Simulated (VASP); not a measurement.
# YTe (Fm-3m) in VASP: further runs

YTe is run at these levels: PBEsol; tasks: single point, relaxation of cell and atoms.

Program: VASP 6.6.1. These are calculated values, not measurements. Logs are shortened: lines on timing, memory, paths and dates and some standing lists are left out, and cuts for length are marked.

## 1. The cell of the first run

It takes space group Fm-3m (No. 225, cubic). The conventional cell has a = 6.080 Å, b = 6.080 Å, c = 6.080 Å, α = 90.00°, β = 90.00°, γ = 90.00°. Y (site symmetry m-3m) has 6 Te at 3.04 Å within 4.0 Å. Within 4.0 Å of Te (site symmetry m-3m) lie 6 Y at 3.04 Å.

## 2. Single point, PBEsol

INCAR

```
SYSTEM = YTe
ALGO     = Normal         ! electronic algorithm
EDIFF    = 1E-6           ! SCF threshold, eV
ENCUT    = 520            ! plane-wave cutoff, eV
GGA      = PS             ! functional
ISIF     = 2              ! what is computed and relaxed
ISMEAR   = -1             ! smearing method
LASPH    = .TRUE.         ! aspherical terms in the spheres
LCHARG   = .FALSE.        ! write CHGCAR
LREAL    = .FALSE.        ! projectors in reciprocal space
LWAVE    = .FALSE.        ! write WAVECAR
NBANDS   = 16             ! bands
NELM     = 60             ! most SCF steps
PREC     = Accurate       ! precision mode
SIGMA    = 0.05           ! smearing width, eV
```

KPOINTS

```
k-points
0
G
  10 10 10
  0 0 0
```

POSCAR

```
YTe
1.0
    0.0000000000      3.0400000000      3.0400000000
    3.0400000000      0.0000000000      3.0400000000
    3.0400000000      3.0400000000      0.0000000000
Y Te
1 1
Direct
    0.5000000000      0.5000000000      0.5000000000
    0.0000000000      0.0000000000      0.0000000000
```

Potentials or basis: VASP PAW PBE potentials, release 64 (Y_sv, Te).

Run with:

```sh
> cat potpaw_PBE.64/Y_sv/POTCAR potpaw_PBE.64/Te/POTCAR > POTCAR
> mpirun -np 1 vasp_std > vasp.out
```

OUTCAR:

```text
SYSTEM = YTe
   EDIFF = 1E-6
   ENCUT = 520
   GGA = PS
   ISIF = 2
   ISMEAR = -1
   LASPH = .TRUE.
   LREAL = .FALSE.
   NELM = 60
   PREC = Accurate

 ion  position               nearest neighbor table
   1  0.500  0.500  0.500-   2 3.04   2 3.04   2 3.04   2 3.04   2 3.04   2 3.04
   2  0.000  0.000  0.000-   1 3.04   1 3.04   1 3.04   1 3.04   1 3.04   1 3.04

  LATTYP: Found a face centered cubic cell.
 ALAT       =     6.0800000000

  Lattice vectors:

 A1 = (   0.0000000000,   3.0400000000,   3.0400000000)
 A2 = (   3.0400000000,   0.0000000000,   3.0400000000)
 A3 = (   3.0400000000,   3.0400000000,   0.0000000000)

Analysis of symmetry for initial positions (statically):
=====================================================================
 Subroutine PRICEL returns:
 Original cell was already a primitive cell.

 Routine SETGRP: Setting up the symmetry group for a
 face centered cubic supercell.

 Subroutine GETGRP returns: Found 48 space group operations
 (whereof 48 operations were pure point group operations)
 out of a pool of 48 trial point group operations.

The static configuration has the point symmetry O_h .

Analysis of symmetry for dynamics (positions and initial velocities):
=====================================================================
 Subroutine PRICEL returns:
 Original cell was already a primitive cell.

 Routine SETGRP: Setting up the symmetry group for a
 face centered cubic supercell.

 Subroutine GETGRP returns: Found 48 space group operations
 (whereof 48 operations were pure point group operations)
 out of a pool of 48 trial point group operations.

The dynamic configuration has the point symmetry O_h .

 Subroutine INISYM returns: Found 48 space group operations
 (whereof 48 operations are pure point group operations),
 and found     1 'primitive' translations

----------------------------------------------------------------------------------------

                                     Primitive cell

  volume of cell :      56.1889

  direct lattice vectors                    reciprocal lattice vectors
     0.000000000  3.040000000  3.040000000    -0.164473684  0.164473684  0.164473684
     3.040000000  0.000000000  3.040000000     0.164473684 -0.164473684  0.164473684
     3.040000000  3.040000000  0.000000000     0.164473684  0.164473684 -0.164473684

  length of vectors
     4.299209230  4.299209230  4.299209230     0.284876778  0.284876778  0.284876778

  position of ions in fractional coordinates (direct lattice)
     0.500000000  0.500000000  0.500000000
     0.000000000  0.000000000  0.000000000

  ion indices of the primitive-cell ions
   primitive index   ion index
                 1           1
                 2           2

----------------------------------------------------------------------------------------

 KPOINTS: k-points

Automatic generation of k-mesh.
 Grid dimensions read from file:
 generate k-points for:   10   10   10

 Generating k-lattice:

  Cartesian coordinates                     Fractional coordinates (reciprocal lattice)
    -0.016447368  0.016447368  0.016447368     0.100000000  0.000000000  0.000000000
     0.016447368 -0.016447368  0.016447368     0.000000000  0.100000000  0.000000000
     0.016447368  0.016447368 -0.016447368     0.000000000  0.000000000  0.100000000

  Length of vectors
     0.028487678  0.028487678  0.028487678

  Shift w.r.t. Gamma in fractional coordinates (k-lattice)
     0.000000000  0.000000000  0.000000000

 Subroutine IBZKPT returns following result:
 ===========================================

 Found     47 irreducible k-points:

 Following reciprocal coordinates:
            Coordinates               Weight
  0.000000  0.000000  0.000000      1.000000
  0.100000  0.000000  0.000000      8.000000
  0.200000  0.000000  0.000000      8.000000
  0.300000  0.000000  0.000000      8.000000
  0.400000  0.000000  0.000000      8.000000
  0.500000  0.000000  0.000000      4.000000
[... 16 lines left out ...]
  0.300000  0.300000  0.000000      6.000000
  0.400000  0.300000  0.000000     24.000000
 [... further k-points ...]
   k-points           NKPTS =     47   k-points in BZ     NKDIM =     47   number of bands    NBANDS=     16
   number of dos      NEDOS =    301   number of ions     NIONS =      2
   total plane-waves  NPLWV =  32768
   dimension x,y,z NGX =    32 NGY =   32 NGZ =   32
   dimension x,y,z NGXF=    64 NGYF=   64 NGZF=   64
   ions per type =               1   1
   NGX,Y,Z   is equivalent  to a cutoff of  12.37, 12.37, 12.37 a.u.
   NGXF,Y,Z  is equivalent  to a cutoff of  24.75, 24.75, 24.75 a.u.
 SYSTEM =  YTe
   PREC   = accura    normal or accurate (medium, high low for compatibility)
   ISTART =      0    job   : 0-new  1-cont  2-samecut
   ICHARG =      2    charge: 1-file 2-atom 10-const
   ISPIN  =      1    spin polarized calculation?
   LNONCOLLINEAR =      F non collinear calculations
   LSORBIT =      F    spin-orbit coupling
   LASPH  =      T    aspherical Exc in radial PAW
   ENCUT  =  520.0 eV  38.22 Ry    6.18 a.u.   7.99  7.99  7.99*2*pi/ulx,y,z
   NELM   =     60;   NELMIN=  2; NELMDL= -5     # of ELM steps
   EDIFF  = 0.1E-05   stopping-criterion for ELM
   LREAL  =      F    real-space projection
   EDIFFG = 0.1E-04   stopping-criterion for IOM
   NSW    =      0    number of steps for IOM
   IBRION =     -1    ionic relax: 0-MD 1-quasi-New 2-CG
   NFREE  =      0    steps in history (QN), initial steepest desc. (CG)
   ISIF   =      2    stress and relaxation
   ISYM   =      2    0-nonsym 1-usesym 2-fastsym
   POTIM  = 0.5000    time-step for ionic-motion
   TEBEG  =    0.0;   TEEND  =   0.0 temperature during run
   PSTRESS=    0.0 pullay stress
   NELECT =      17.0000    total number of electrons
   NUPDOWN=      -1.0000    fix difference up-down
   EMIN   =  10.00;   EMAX   =-10.00  energy-range for DOS
   EFERMI =   0.00;   METHOD = LEGACY
   ISMEAR =    -1;   SIGMA  =   0.05  broadening in eV -4-tet -1-fermi 0-gaus
   EFERMI_NEDOS =   21; number of points for ismear=-14 and -15
   IALGO  =     38    algorithm
   IMIX   =      4    mixing-type and parameters
     AMIX     =   0.40;   BMIX     =  1.00
     AMIX_MAG =   1.60;   BMIX_MAG =  1.00
  volume/ion in A,a.u.               =      28.09       189.59
  Fermi-wavevector in a.u.,A,eV,Ry     =   1.099025  2.076856 16.433877  1.207856
  Thomas-Fermi vector in A             =   2.235412
   LORBIT       =      0    0 simple, 1 ext, 2 COOP (PROOUT), +10 PAW based schemes
   GGA     = PS    functional components
   LHFCALC =     F    Hartree Fock is set to
   AEXX    =    0.0000 exact exchange contribution
   IVDW    =     0    specifies the selected vdW correction
   LEPSILON=     F    determine dielectric tensor
   LRPA    =     F    only Hartree local field effects (RPA)
 non-spin polarized calculation
  energy-cutoff  :      520.00
  volume of cell :       56.19
 maximum number of plane-waves:      1524
   NGX = 15   NGY = 15   NGZ = 15

 number of electron      17.0000001 magnetization

 Free energy of the ion-electron system (eV)
  ---------------------------------------------------
  ext. energy  EPLUGINS =         0.00000000
  ---------------------------------------------------
  free energy    TOTEN  =       -13.09455926 eV

  energy without entropy =      -13.08617498  energy(sigma->0) =      -13.09036712

 E-fermi :   6.9721     XC(G=0): -10.0735

 val. band max:        6.8814376664   @ k =  -0.4000   0.3000   0.0000
 cond. band min:       7.0273737074   @ k =   0.2000   0.0000   0.0000
 fundamental gap:      0.1459360410
 Fermi energy:         6.9720843268

 k-point     1 :       0.0000    0.0000    0.0000
  band No.  band energies     occupation
      1     -36.7089      2.00000
      2     -16.7293      2.00000
      3     -16.7293      2.00000
      4     -16.7293      2.00000
      5      -6.3465      2.00000
      6       4.7671      2.00000
[... 8 lines left out ...]
     15      12.1460      0.00000
     16      17.3694      0.00000

 k-point     2 :       0.1000    0.0000    0.0000
  band No.  band energies     occupation
      1     -36.7082      2.00000
      2     -16.7441      2.00000
      3     -16.7299      2.00000
      4     -16.7299      2.00000
      5      -6.2538      2.00000
      6       4.0331      2.00000
[... 8 lines left out ...]
     15      12.4945      0.00000
     16      15.8419      0.00000

 k-point     3 :       0.2000    0.0000    0.0000
  band No.  band energies     occupation
      1     -36.7064      2.00000
      2     -16.7822      2.00000
      3     -16.7315      2.00000
      4     -16.7315      2.00000
      5      -5.9971      2.00000
      6       2.7874      2.00000
[... 8 lines left out ...]
     15      13.1036      0.00000
     16      14.7999      0.00000

 k-point     4 :       0.3000    0.0000    0.0000
  band No.  band energies     occupation
      1     -36.7042      2.00000
      2     -16.8285      2.00000
      3     -16.7333      2.00000
      4     -16.7333      2.00000
      5      -5.6436      2.00000
      6       1.6528      2.00000
[... 8 lines left out ...]
     15      13.4385      0.00000
     16      13.6995      0.00000

 k-point     5 :       0.4000    0.0000    0.0000
  band No.  band energies     occupation
      1     -36.7024      2.00000
      2     -16.8653      2.00000
      3     -16.7348      2.00000
      4     -16.7348      2.00000
      5      -5.3157      2.00000
      6       0.8482      2.00000
[... 8 lines left out ...]
     15      12.6325      0.00000
     16      12.6325      0.00000

 k-point     6 :       0.5000    0.0000    0.0000
  band No.  band energies     occupation
      1     -36.7017      2.00000
      2     -16.8792      2.00000
      3     -16.7354      2.00000
      4     -16.7354      2.00000
      5      -5.1765      2.00000
      6       0.5501      2.00000
[... 8 lines left out ...]
     15      12.4231      0.00000
     16      12.4231      0.00000

 k-point     7 :       0.1000    0.1000    0.0000
  band No.  band energies     occupation
      1     -36.7080      2.00000
      2     -16.7420      2.00000
      3     -16.7336      2.00000
      4     -16.7336      2.00000
      5      -6.2268      2.00000
      6       3.6918      2.00000
[... 8 lines left out ...]
     15      12.6108      0.00000
     16      15.9541      0.00000

 k-point     8 :       0.2000    0.1000    0.0000
  band No.  band energies     occupation
      1     -36.7065      2.00000
      2     -16.7700      2.00000
      3     -16.7376      2.00000
      4     -16.7339      2.00000
      5      -6.0360      2.00000
      6       2.8407      2.00000
[... 8 lines left out ...]
     15      13.2081      0.00000
     16      14.3966      0.00000

 k-point     9 :       0.3000    0.1000    0.0000
  band No.  band energies     occupation
      1     -36.7045      2.00000
      2     -16.8123      2.00000
      3     -16.7404      2.00000
      4     -16.7354      2.00000
      5      -5.7310      2.00000
      6       1.9179      2.00000
[... 8 lines left out ...]
     15      13.3133      0.00000
     16      13.8534      0.00000
[... 172 lines left out ...]
 k-point    19 :       0.5000    0.2000    0.0000
  band No.  band energies     occupation
      1     -36.7008      2.00000
      2     -16.8522      2.00000
      3     -16.7630      2.00000
      4     -16.7489      2.00000
      5      -5.2945      2.00000
      6       1.1395      2.00000
[... 8 lines left out ...]
     15      12.6067      0.00000
     16      13.7565      0.00000

 k-point    20 :      -0.4000    0.2000    0.0000
  band No.  band energies     occupation
      1     -36.7007      2.00000
      2     -16.8541      2.00000
      3     -16.7709      2.00000
      4     -16.7428      2.00000
      5      -5.2404      2.00000
      6       1.0334      2.00000
[... 8 lines left out ...]
     15      13.1531      0.00000
     16      13.8138      0.00000

 k-point    21 :      -0.3000    0.2000    0.0000
  band No.  band energies     occupation
      1     -36.7017      2.00000
      2     -16.8396      2.00000
      3     -16.7723      2.00000
      4     -16.7357      2.00000
      5      -5.3588      2.00000
      6       1.2199      2.00000
[... 8 lines left out ...]
     15      13.1084      0.00000
     16      13.1587      0.00000

 k-point    22 :      -0.2000    0.2000    0.0000
  band No.  band energies     occupation
      1     -36.7034      2.00000
      2     -16.8182      2.00000
      3     -16.7626      2.00000
      4     -16.7303      2.00000
      5      -5.5902      2.00000
      6       1.6598      2.00000
[... 8 lines left out ...]
     15      13.3302      0.00000
     16      13.7555      0.00000

 k-point    23 :       0.3000    0.3000    0.0000
  band No.  band energies     occupation
      1     -36.7025      2.00000
      2     -16.8072      2.00000
      3     -16.7586      2.00000
      4     -16.7586      2.00000
      5      -5.6616      2.00000
      6       1.7171      2.00000
[... 8 lines left out ...]
     15      14.4029      0.00000
     16      14.4472      0.00000

 k-point    24 :       0.4000    0.3000    0.0000
  band No.  band energies     occupation
      1     -36.7010      2.00000
      2     -16.8246      2.00000
      3     -16.7664      2.00000
      4     -16.7628      2.00000
      5      -5.5334      2.00000
      6       1.6131      2.00000
[... 8 lines left out ...]
     15      13.7840      0.00000
     16      14.5288      0.00000

 [... further k-points ...]
[... 5 lines left out ...]
  --------------------------------------------------------------------------------------
  -------------------------------------------------------------------------------------
  Total        0.0267855      0.0267855      0.0267855      0.0000000      0.0000000      0.0000000
  in kB        0.7637652      0.7637652      0.7637652      0.0000000      0.0000000      0.0000000
  external PRESSURE =       0.7637652 kB  Pullay stress =       0.0000000 kB

 VOLUME and BASIS-vectors are now :
 -----------------------------------------------------------------------------
  energy-cutoff  :      520.00
  volume of cell :       56.19
      direct lattice vectors                 reciprocal lattice vectors
     0.000000000  3.040000000  3.040000000    -0.164473684  0.164473684  0.164473684
     3.040000000  0.000000000  3.040000000     0.164473684 -0.164473684  0.164473684
     3.040000000  3.040000000  0.000000000     0.164473684  0.164473684 -0.164473684

 POSITION                                       TOTAL-FORCE (eV/Angst)
 -----------------------------------------------------------------------------------
      3.04000      3.04000      3.04000         0.000000      0.000000      0.000000
      0.00000      0.00000      0.00000         0.000000      0.000000     -0.000000
 -----------------------------------------------------------------------------------
    total drift:                                0.000000     -0.000000      0.000000

  FREE ENERGIE OF THE ION-ELECTRON SYSTEM (eV)
  ---------------------------------------------------
  free  energy   TOTEN  =       -13.0945592575 eV

  energy  without entropy=      -13.0861749801  energy(sigma->0) =      -13.09036712
```

Wall time 47 s (1 thread of Intel Xeon 8259CL, shared host); peak memory 0.21 GiB.

Results:

```
Free energy            : -13.0946 eV
Pressure               : 0.1 GPa
Band gap on the k mesh : zero (an odd number of electrons rules out a gap without spin polarisation)
```

Caveat: the PAW data sets were made with another functional, which shifts forces and pressure a little; spin-orbit coupling is left out, which moves the levels of the heavy elements.

## 3. Single point, PBEsol

INCAR

```
PREC = Accurate
ENCUT = 520
EDIFF = 1E-6
ISMEAR = -1
SIGMA = 0.05
LREAL = False
LASPH = True
NELM = 60
ALGO = Normal
ISIF = 2
LWAVE = False
LCHARG = True
GGA = PS
LELF = True
LVHAR = True
NBANDS = 16
```

KPOINTS

```
regular mesh
0
Gamma
  10 10 10
```

POSCAR is that of step 2.

Potentials or basis: VASP PAW PBE potentials, release 64 (Y_sv, Te).

Run with:

```sh
> cat potpaw_PBE.64/Y_sv/POTCAR potpaw_PBE.64/Te/POTCAR > POTCAR
> mpirun -np 1 vasp_std > vasp.out
```

Run time: 57 s. Hardware: 1 thread of Intel Xeon 8259CL, shared host; peak memory 0.22 GiB.

It converged, with:

```yaml
Free_energy: -13.0946 eV
Pressure: 0.1 GPa
Band_gap_on_the_k_mesh: zero (an odd number of electrons rules out a gap without spin polarisation)
```

Levels at points of the mesh, in eV from the Fermi level:
```tsv
k point	band 5	band 6	band 7	band 8	band 9	band 10	band 11	band 12	band 13	band 14
(0.00, 0.00, 0.00)	-13.32	-2.20	-2.20	-2.20	-0.31	-0.31	-0.31	0.31	0.31	1.47
(0.50, 0.00, 0.00)	-12.15	-6.42	-4.20	-4.20	1.53	1.76	1.76	1.91	4.54	4.54
(0.50, 0.50, 0.00)	-12.47	-5.18	-3.36	-3.36	-1.99	1.25	1.46	2.56	2.56	3.32
```

Caveat: the PAW data sets were made with another functional, which shifts forces and pressure a little; spin-orbit coupling is left out, which moves the levels of the heavy elements.

## 4. Relaxation of cell and atoms, PBEsol

INCAR

```
SYSTEM = YTe
ALGO = Normal ; EDIFF = 1E-7
EDIFFG = -0.002 ; ENCUT = 600
GGA = PS ; IBRION = 2
ISIF = 3 ; ISMEAR = -1
LASPH = .True. ; LCHARG = .False.
LREAL = .False. ; LWAVE = .False.
NELM = 80 ; NSW = 100
PREC = Accurate ; SIGMA = 0.05
```

KPOINTS

```
k-points
0
Gamma
  10 10 10
  0 0 0
```

POSCAR is that of step 3.

Run with:

```sh
> cat potpaw_PBE.64/Y_sv/POTCAR potpaw_PBE.64/Te/POTCAR > POTCAR
> mpirun -np 1 vasp_std > vasp.out
```

Run time: 2.6 min. Hardware: 1 thread of Intel Xeon 8259CL, shared host; peak memory 0.26 GiB.

The run converged. Its results:

```
Free energy                           : -13.0948 eV
Relaxed volume                        : 28.11 Å³/atom
Relaxed cell                          : a = 4.300 Å, b = 4.300 Å, c = 4.300 Å, α = 60.00°, β = 60.00°, γ = 60.00°
Space group after relaxing (to 0.1 Å) : Fm-3m (No. 225)
Energy gained by relaxing             : 0.0 meV/atom
Ionic steps                           : 3
Pressure after relaxing               : 0.0 GPa
Band gap on the k mesh                : zero (an odd number of electrons rules out a gap without spin polarisation)
```

Final structure:
```
Y Te
1.0
     0.00000    3.04053    3.04053
     3.04053    0.00000    3.04053
     3.04053    3.04053    0.00000
Y Te
1 1
Cartesian
  3.0405 3.0405 3.0405
  0.0000 0.0000 0.0000
```

Levels at points of the mesh, in eV from the Fermi level:
```
           k point  band 6  band 7  band 8  band 9  band 10  band 11  band 12
(0.00, 0.00, 0.00)   -2.21   -2.21   -2.21   -0.31    -0.31    -0.31     0.31
(0.50, 0.00, 0.00)   -6.42   -4.20   -4.20    1.53     1.76     1.76     1.91
(0.50, 0.50, 0.00)   -5.18   -3.36   -3.36   -1.99     1.25     1.46     2.56
```

Caveat: the PAW data sets were made with another functional, which shifts forces and pressure a little; spin-orbit coupling is left out, which moves the levels of the heavy elements.
